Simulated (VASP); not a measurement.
# BN, GW0 in imaginary time, energies updated in G on PBE: which settings are enough?

BN, F-43m (no. 216), 2 atoms in the cell. PBE, GW; PAW potentials N_GW, B_GW (PBE set). VASP 6.6.1.

Wanted: quasiparticle gap at the zone centre within 0.1 eV; correction of the gap between the band edges on the mesh within 0.1 eV.

GW scheme: evGW0 low-scaling; Iterations: 4; Orbital cutoff (eV): 500.

Correction of the gap between the band edges on the mesh: the quasiparticle gap less the starting one, each between the band edges on the mesh, wherever they lie.

POSCAR:
```
BN
1.0
    0.0000000000      1.8130010000      1.8130010000
    1.8130010000      0.0000000000      1.8130010000
    1.8130010000      1.8130010000      0.0000000000
N B
1 1
Direct
    0.2500000000      0.2500000000      0.2500000000
    0.0000000000      0.0000000000      0.0000000000
```

The series start from Grid for exchange (PRECFOCK): Normal; Frequency points: 12; Response cutoff (eV): 130; Band count (at most all that the basis holds): filled + 1.5 x plane waves under ENCUTGW; k mesh: 2 2 2; Groups of time points: set by MAXMEM. Each series keeps the choices made before it, and each single choice may use up half of a tolerance. Times cover all steps of a run.

## Grid for exchange (PRECFOCK)

| Grid for exchange (PRECFOCK) | Quasiparticle gap at the zone centre (eV) | Correction of the gap between the band edges on the mesh (eV) | Time (s) |
|---|---|---|---|
| Normal | 10.21 | 1.03 | 47 |
| Fast | 10.21 | 1.03 | 14 |
| Low | 10.21 | 1.03 | 17 |

Chosen: Fast, the fastest of those that stay within half of the tolerance.

## Frequency points

| Frequency points | Quasiparticle gap at the zone centre (eV) | Correction of the gap between the band edges on the mesh (eV) | Time (s) |
|---|---|---|---|
| 4 | 9.56 | 1.02 | 6.9 |
| 6 | 10.18 | 0.94 | 10 |
| 8 | 10.02 | 0.95 | 11 |
| 12 | 10.21 | 1.03 | 14 |
| 16 | 10.21 | 1.04 | 23 |
| 20 (reference) | 10.21 | 1.04 | 43 |

Chosen: 12, the loosest value from which every tighter one stays within half of the tolerance.

## Response cutoff (eV)

| Response cutoff (eV) | Quasiparticle gap at the zone centre (eV) | Correction of the gap between the band edges on the mesh (eV) | Time (s) |
|---|---|---|---|
| 50 | 10.18 | 0.64 | 16 |
| 100 | 10.09 | 0.84 | 16 |
| 130 | 10.21 | 1.03 | 14 |
| 150 | 10.27 | 1.11 | 18 |
| 200 (reference) | 10.39 | 1.25 | 18 |

Chosen: 200; the next looser run is off by more than half of the tolerance, so convergence isn't shown beyond this value.

## Band count (at most all that the basis holds)

| Band count (at most all that the basis holds) | Quasiparticle gap at the zone centre (eV) | Correction of the gap between the band edges on the mesh (eV) | Time (s) |
|---|---|---|---|
| filled + 0.15 x plane waves under ENCUTGW | 10.60 | 1.23 | 16 |
| filled + 0.4 x plane waves under ENCUTGW | 10.34 | 1.14 | 16 |
| filled + 0.8 x plane waves under ENCUTGW | 10.37 | 1.22 | 16 |
| filled + 1.5 x plane waves under ENCUTGW | 10.39 | 1.25 | 18 |
| filled + 2.0 x plane waves under ENCUTGW (reference) | 10.40 | 1.27 | 17 |

Chosen: filled + 0.8 x plane waves under ENCUTGW.

## k mesh

| k mesh | Quasiparticle gap at the zone centre (eV) | Correction of the gap between the band edges on the mesh (eV) | Time (s) |
|---|---|---|---|
| 2 2 2 | 10.37 | 1.22 | 16 |
| 4 4 4 (reference) | 11.19 | 1.74 | 128 |

Chosen: 4 4 4; the next looser run is off by more than half of the tolerance, so convergence isn't shown beyond this value.

## Groups of time points

| Groups of time points | Quasiparticle gap at the zone centre (eV) | Correction of the gap between the band edges on the mesh (eV) | Time (s) |
|---|---|---|---|
| set by MAXMEM | 11.19 | 1.74 | 128 |
| 2 | 11.19 | 1.74 | 129 |
| 4 | 11.19 | 1.74 | 130 |

Chosen: set by MAXMEM; no other choice that stays within half of the tolerance saves 30 % of the time.

A joint check of all choices isn't shown.

## The input

INCAR.step1:
```
  PREC = Accurate
  ENCUT = 500
  ISMEAR = 0
  SIGMA = 0.05
  LASPH = True
  LREAL = False
  GGA = PE
  ALGO = Normal
  EDIFF = 1E-8
  NELM = 150
  LWAVE = True
  LCHARG = False
```

INCAR.step2, as INCAR.step1 but for:
```
- ALGO = Normal
- NELM = 150
+ ALGO = Exact
+ NELM = 1
+ ISTART = 1
+ NBANDS = 64
+ LOPTICS = True
```

INCAR.step3:
```
  PREC = Accurate
  ENCUT = 500
  ISMEAR = 0
  SIGMA = 0.05
  LASPH = True
  LREAL = False
  GGA = PE
  ALGO = EVGW0R
  NBANDS = 64
  NBANDSGW = 8
  ENCUTGW = 200
  NOMEGA = 12
  PRECFOCK = Fast
  ISTART = 1
  LWAVE = False
  LCHARG = False
  NELMGW = 4
  MAXMEM = 1800
  LFOCKSTD = True
```

KPOINTS:
```
Automatic mesh
0
Gamma
  4 4 4
  0 0 0
```

Commands (each step's output is kept before the next begins):
```
cat potpaw_PBE.64/N_GW/POTCAR potpaw_PBE.64/B_GW/POTCAR > POTCAR
cp INCAR.step1 INCAR
mpirun -np 4 vasp_std > vasp.out
cp INCAR.step2 INCAR
mpirun -np 4 vasp_std > vasp.out
cp INCAR.step3 INCAR
mpirun -np 4 vasp_std > vasp.out
```

The chosen input took VASP 6.6.1 128 s on 4 cores (Intel Xeon 6975P-C (Granite Rapids)), a shared host.

## An input that fails: NCORE = 2 in the GW step

It stopped.

Changes against the starting input:
```
(step 3)
+ NCORE = 2
```
